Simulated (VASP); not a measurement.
# A VASP study of SiGeC2 (PW91): structure first, properties next, part 2 of 2

What structure does SiGeC2 take at this level, and what are its properties? The cell is invented: it takes the structure of COD entry 1011031, SiC (space group 216 there), with some of its atoms replaced by other elements, volume scaled by an estimate. It may not be a known or stable phase.

VASP 6.6.1; PW91; plane waves and PAW (Ge_d, Si, C); invented cell.

So far, gap on the k-mesh (eV): step 2 (rough relaxation of the start cell) 1.48; step 3 (relaxing cell and atoms (PW91)) 1.47; step 6 (total and projected DOS (PW91)) 1.47; step 7 (volume scan with PW91) 1.43.

### 8. Volume scan with PW91 (run 2)

Contents of INCAR:

```
SYSTEM = SiGeC2
PREC = Accurate
ENCUT = 520
EDIFF = 1E-06
NELM = 100
ISMEAR = -1
SIGMA = 0.05
LREAL = .FALSE.
ALGO = Normal
GGA = 91
NBANDS = 19
LORBIT = 11
LWAVE = .FALSE.
LCHARG = .FALSE.
KPAR = 2
ISIF = 2
```

Contents of POSCAR:

```
SiGeC2
1.0
    1.5672301646      0.9048409218      5.1219943491
   -1.5672301646      0.9048409218      5.1219943491
    0.0000000000     -1.8096808230      5.1219943460
Ge Si C
1 1 2
Direct
    0.4996131483      0.4996131483      0.4996131484
    0.0004234910      0.0004234910      0.0004234910
    0.1214411159      0.1214411159      0.1214411160
    0.6285222446      0.6285222446      0.6285222446
```

Contents of KPOINTS:

```
Automatic mesh
0
Gamma
10 10 10
0 0 0
```

The projector-augmented-wave data sets are Ge_d, Si and C (PBE family, release 64).

Command:

```bash
mpirun -np 2 vasp_std
```

The job ended after 2.8 min (2 MPI ranks of AMD EPYC 7R43, shared host; peak memory 0.52 GiB; 5.5 min of CPU time).

Numbers from this step:

| Item | Value |
| --- | --- |
| free energy (TOTEN) | -27.86 eV |
| Fermi energy | 8.559 eV |
| pressure | 8.548 GPa |
| gap on the k-mesh | 1.449 eV |
| least direct gap on the k-mesh | 2.752 eV |

Force by atom:

| atom | x (eV/Å) | y (eV/Å) | z (eV/Å) | size |
| --- | --- | --- | --- | --- |
| Ge1 | 0.0000 | 0.0000 | 0.0545 | 0.0545 |
| Si2 | 0.0000 | 0.0000 | -0.0591 | 0.0591 |
| C3 | 0.0000 | 0.0000 | 0.0223 | 0.0223 |
| C4 | 0.0000 | 0.0000 | -0.0177 | 0.0177 |

The pressure falls from 13.51 to 8.55 GPa.

The run ends at a pressure of 8.55 GPa, with forces up to 0.059 eV/Å.

### 9. Volume scan with PW91 (run 3)

INCAR is that of step 8.

Contents of POSCAR:

```
SiGeC2
1.0
    1.5780389900      0.9110814012      5.1573195643
   -1.5780389900      0.9110814012      5.1573195643
    0.0000000000     -1.8221617748      5.1573195612
Ge Si C
1 1 2
Direct
    0.4996131483      0.4996131483      0.4996131484
    0.0004234910      0.0004234910      0.0004234910
    0.1214411159      0.1214411159      0.1214411160
    0.6285222446      0.6285222446      0.6285222446
```

KPOINTS is that of step 8.

Command:

```bash
mpirun -np 2 vasp_std
```

The job ended after 3 min (2 MPI ranks; peak memory 0.59 GiB).

The pressure falls from 8.55 to 4.06 GPa.

The run ends at a pressure of 4.06 GPa, with forces up to 0.029 eV/Å.

### 10. Volume scan with PW91 (run 4)

INCAR is that of step 9.

Contents of POSCAR:

```
SiGeC2
1.0
    1.5887017391      0.9172375434      5.1921673752
   -1.5887017391      0.9172375434      5.1921673752
    0.0000000000     -1.8344740522      5.1921673721
Ge Si C
1 1 2
Direct
    0.4996131483      0.4996131483      0.4996131484
    0.0004234910      0.0004234910      0.0004234910
    0.1214411159      0.1214411159      0.1214411160
    0.6285222446      0.6285222446      0.6285222446
```

KPOINTS is that of step 9.

Command:

```bash
mpirun -np 2 vasp_std
```

The job ended after 3.2 min (2 MPI ranks; peak memory 0.6 GiB; 6.4 min of CPU time).

The pressure falls from 4.06 to 0.02 GPa.

The run ends at a pressure of 0.02 GPa, with forces up to 0.0039 eV/Å.

### 11. Volume scan with PW91 (run 5)

INCAR is that of step 10.

Contents of POSCAR:

```
SiGeC2
1.0
    1.5992232493      0.9233121412      5.2265535917
   -1.5992232493      0.9233121412      5.2265535917
    0.0000000000     -1.8466232410      5.2265535886
Ge Si C
1 1 2
Direct
    0.4996131483      0.4996131483      0.4996131484
    0.0004234910      0.0004234910      0.0004234910
    0.1214411159      0.1214411159      0.1214411160
    0.6285222446      0.6285222446      0.6285222446
```

KPOINTS is that of step 10.

Command:

```bash
mpirun -np 2 vasp_std
```

Wall time 3.2 min (2 MPI ranks); peak memory 0.57 GiB; 6.4 min of CPU time.

The pressure falls from 0.02 to -3.63 GPa.

The run ends at a pressure of -3.63 GPa, with forces up to 0.030 eV/Å.

### 12. Volume scan with PW91 (run 6)

INCAR is that of step 11.

Contents of POSCAR:

```
SiGeC2
1.0
    1.6096081068      0.9293078426      5.2604932024
   -1.6096081068      0.9293078426      5.2604932024
    0.0000000000     -1.8586146371      5.2604931993
Ge Si C
1 1 2
Direct
    0.4996131483      0.4996131483      0.4996131484
    0.0004234910      0.0004234910      0.0004234910
    0.1214411159      0.1214411159      0.1214411160
    0.6285222446      0.6285222446      0.6285222446
```

KPOINTS is that of step 11.

Command:

```bash
mpirun -np 2 vasp_std
```

It took 3.1 min on 2 MPI ranks; peak memory 0.55 GiB.

The pressure falls from -3.63 to -6.91 GPa.

The run ends at a pressure of -6.91 GPa, with forces up to 0.055 eV/Å.

### 13. Volume scan with PW91 (run 7)

A prediction first. A parabola through the 6 pressures of evenly scaled cells so far, P = 0.01 -192.5 t +413 t² GPa with t = ln(V/V₁) and V₁ the volume at scale 1, gives -9.80 GPa at t = +0.0583.

INCAR is that of step 12.

Contents of POSCAR:

```
SiGeC2
1.0
    1.6198606642      0.9352271605      5.2940004319
   -1.6198606642      0.9352271605      5.2940004319
    0.0000000000     -1.8704532660      5.2940004288
Ge Si C
1 1 2
Direct
    0.4996131483      0.4996131483      0.4996131484
    0.0004234910      0.0004234910      0.0004234910
    0.1214411159      0.1214411159      0.1214411160
    0.6285222446      0.6285222446      0.6285222446
```

KPOINTS is that of step 12.

Command:

```bash
mpirun -np 2 vasp_std
```

Wall time 3 min (2 MPI ranks); peak memory 0.6 GiB.

The pressure falls from -6.91 to -9.87 GPa. The parabola predicted -9.80 GPa, +0.07 GPa off.

### 14. Side by side

Times are for 2 MPI ranks of AMD EPYC 7R43, shared host. The runs compared:

| no. | volume scale | energy above the lowest point (meV/atom) | pressure (GPa) | gap on the k-mesh (eV) | time | memory (GiB) |
| --- | --- | --- | --- | --- | --- | --- |
| 1 | 0.94 | 27.42 | 13.51 | 1.434 | 2.7 min | 0.51 |
| 2 | 0.96 | 11.81 | 8.548 | 1.449 | 2.8 min | 0.52 |
| 3 | 0.98 | 2.88 | 4.064 | 1.462 | 3 min | 0.59 |
| 4 | 1 | 0 | 0.02055 | 1.475 | 3.2 min | 0.6 |
| 5 | 1.02 | 2.56 | -3.625 | 1.486 | 3.2 min | 0.57 |
| 6 | 1.04 | 10.04 | -6.911 | 1.496 | 3.1 min | 0.55 |
| 7 | 1.06 | 21.93 | -9.868 | 1.505 | 3 min | 0.6 |

### 15. Fit for PW91

This step: Birch-Murnaghan fit, PW91; plane waves and PAW; invented cell (VASP 6.6.1).

Derived from the runs above.

This step gave:

| Item | Value |
| --- | --- |
| pressure derivative of the bulk modulus | 4.173 |
| r.m.s. error of the fit | 1.96e-6 eV/atom |
| minimum inside the sampled range | yes |
| bulk modulus | 191.7 GPa |
| equilibrium volume of the fit | 11.35 Å³/atom |

Energy above the fitted minimum against volume:

| volume (Å³/atom) | energy above the fitted minimum (eV/atom) |
| --- | --- |
| 10.668 | 0.0274 |
| 10.895 | 0.0118 |
| 11.122 | 0.00288 |
| 11.349 | -1.8e-6 |
| 11.576 | 0.00256 |
| 11.803 | 0.0100 |
| 12.030 | 0.0219 |

The fitted volume lies +0.02 % from the relaxed one. The atoms bear forces along the scan, since they were held; freeing them would lower the modulus.

### 16. Field gradients at the nuclei (PW91)

This step: PW91; plane waves and PAW (Ge_d, Si, C); invented cell (VASP 6.6.1).

Field gradients probe how far the charge around each nucleus departs from cubic symmetry; LASPH keeps the non-spherical terms inside the spheres.

INCAR, as its differences from that of step 13:

```diff
@@ -3,3 +3,3 @@
 ENCUT = 520
-EDIFF = 1E-06
+EDIFF = 1E-07
 NELM = 100
@@ -15,2 +15,3 @@
 KPAR = 2
-ISIF = 2
+LEFG = .TRUE.
+LASPH = .TRUE.
```

Contents of POSCAR:

```
SiGeC2
1.0
    1.5887017391      0.9172375434      5.1921673752
   -1.5887017391      0.9172375434      5.1921673752
    0.0000000000     -1.8344740522      5.1921673721
Ge Si C
1 1 2
Direct
    0.4996131483      0.4996131483      0.4996131484
    0.0004234910      0.0004234910      0.0004234910
    0.1214411159      0.1214411159      0.1214411160
    0.6285222446      0.6285222446      0.6285222446
```

Contents of KPOINTS:

```
Automatic mesh
0
Gamma
8 8 8
0 0 0
```

Command:

```bash
mpirun -np 2 vasp_std
```

The job ended after 2 min (2 MPI ranks; peak memory 0.48 GiB; 4 min of CPU time).

Numbers from this step:

```yaml
scf_cycles: 14
irreducible_k_points: 65
free_energy_toten: -27.91 eV
fermi_energy: 8.094 eV
pressure: 0.02366 GPa
gap_on_the_k_mesh: 1.473 eV
least_direct_gap_on_the_k_mesh: 2.742 eV
```

Electric field gradients, by row:

| atom | Vxx (V/Å²) | Vyy (V/Å²) | Vzz (V/Å²) | asymmetry |
| --- | --- | --- | --- | --- |
| Ge1 | -9.524 | -9.521 | 19.05 | 0 |
| Si2 | 3.427 | 3.427 | -6.853 | 0 |
| C3 | 3.452 | 3.452 | -6.904 | 0 |
| C4 | -4.089 | -4.089 | 8.179 | 0 |

The largest gradient, 19.05 V/Å², sits on Ge1; times the quadrupole moment of a nucleus that has one, it gives the coupling that NMR and NQR see.

### 17. Response to an electric field (PW91)

The response to a static field gives the electronic dielectric tensor and the Born charges. It needs tightly converged orbitals, hence the small EDIFF.

Contents of INCAR:

```
SYSTEM = SiGeC2
PREC = Accurate
ENCUT = 520
EDIFF = 1E-08
NELM = 100
ISMEAR = 0
SIGMA = 0.01
LREAL = .FALSE.
ALGO = Normal
GGA = 91
NBANDS = 19
LORBIT = 11
LWAVE = .FALSE.
LCHARG = .FALSE.
KPAR = 2
LEPSILON = .TRUE.
```

POSCAR is that of step 16.

Contents of KPOINTS:

```
Automatic mesh
0
Gamma
11 11 11
0 0 0
```

Command:

```bash
mpirun -np 2 vasp_std
```

It took 35 min on 2 MPI ranks.

The run was cut off at its time limit.

More ranks or a longer limit would be the way on.

### 18. What came out

```json
{"relaxed volume": "11.35 Å³/atom", "relaxed conventional cell a, b, c": "3.177, 3.177, 15.577 Å; angles 90.0, 90.0, 120.0°", "space group after relaxing, within 0.02 Å": "R3m (No. 160)", "band gap": "1.47 eV, indirect (least direct gap of that run 2.74 eV)", "gap among the points of the DOS mesh alone, an upper bound": "1.47 eV", "bulk modulus from the fit": "192 GPa", "volume from the fit": "11.4 Å³/atom", "largest field gradient Vzz": "19.05 V/Å² on Ge1"}
```

What this shows: With PW91, SiGeC2 relaxes to 11.35 Å³/atom in space group R3m (held by the symmetry of the run), has an indirect gap of 1.47 eV and has a bulk modulus of 192 GPa at fixed shape and positions, an upper bound. Not obtained: response to an electric field (PW91), because the run hit its time limit. Bands along the symmetry lines (PW91): On this path the gap is indirect, 1.47 eV, with the valence top at Γ and the conduction bottom at F. The least direct gap is 2.74 eV. Semilocal functionals usually underestimate gaps. Spin-orbit coupling is left out; it would split some degenerate bands. No search among competing phases was made. All values are for a static lattice at zero temperature.

[Lines on the potential files, build, host, timing and source positions are cut from VASP's logs without a mark.]

[Logs are printed without paths, hosts, clocks, repeated set-up lines and the standing remarks that a program may print on its own settings, such as how far it seeks lower states.]

[Hosts, paths, dates, database ids (printed as entryN), source tags and the programs' standing remarks are cut or masked in the printed files.]

[A measured line is paired with the nearest computed mode of its activity, which favours agreement.]

[In band tables of VASP the shares of atoms and orbitals are scaled to a sum of 1 inside the atoms' spheres.]
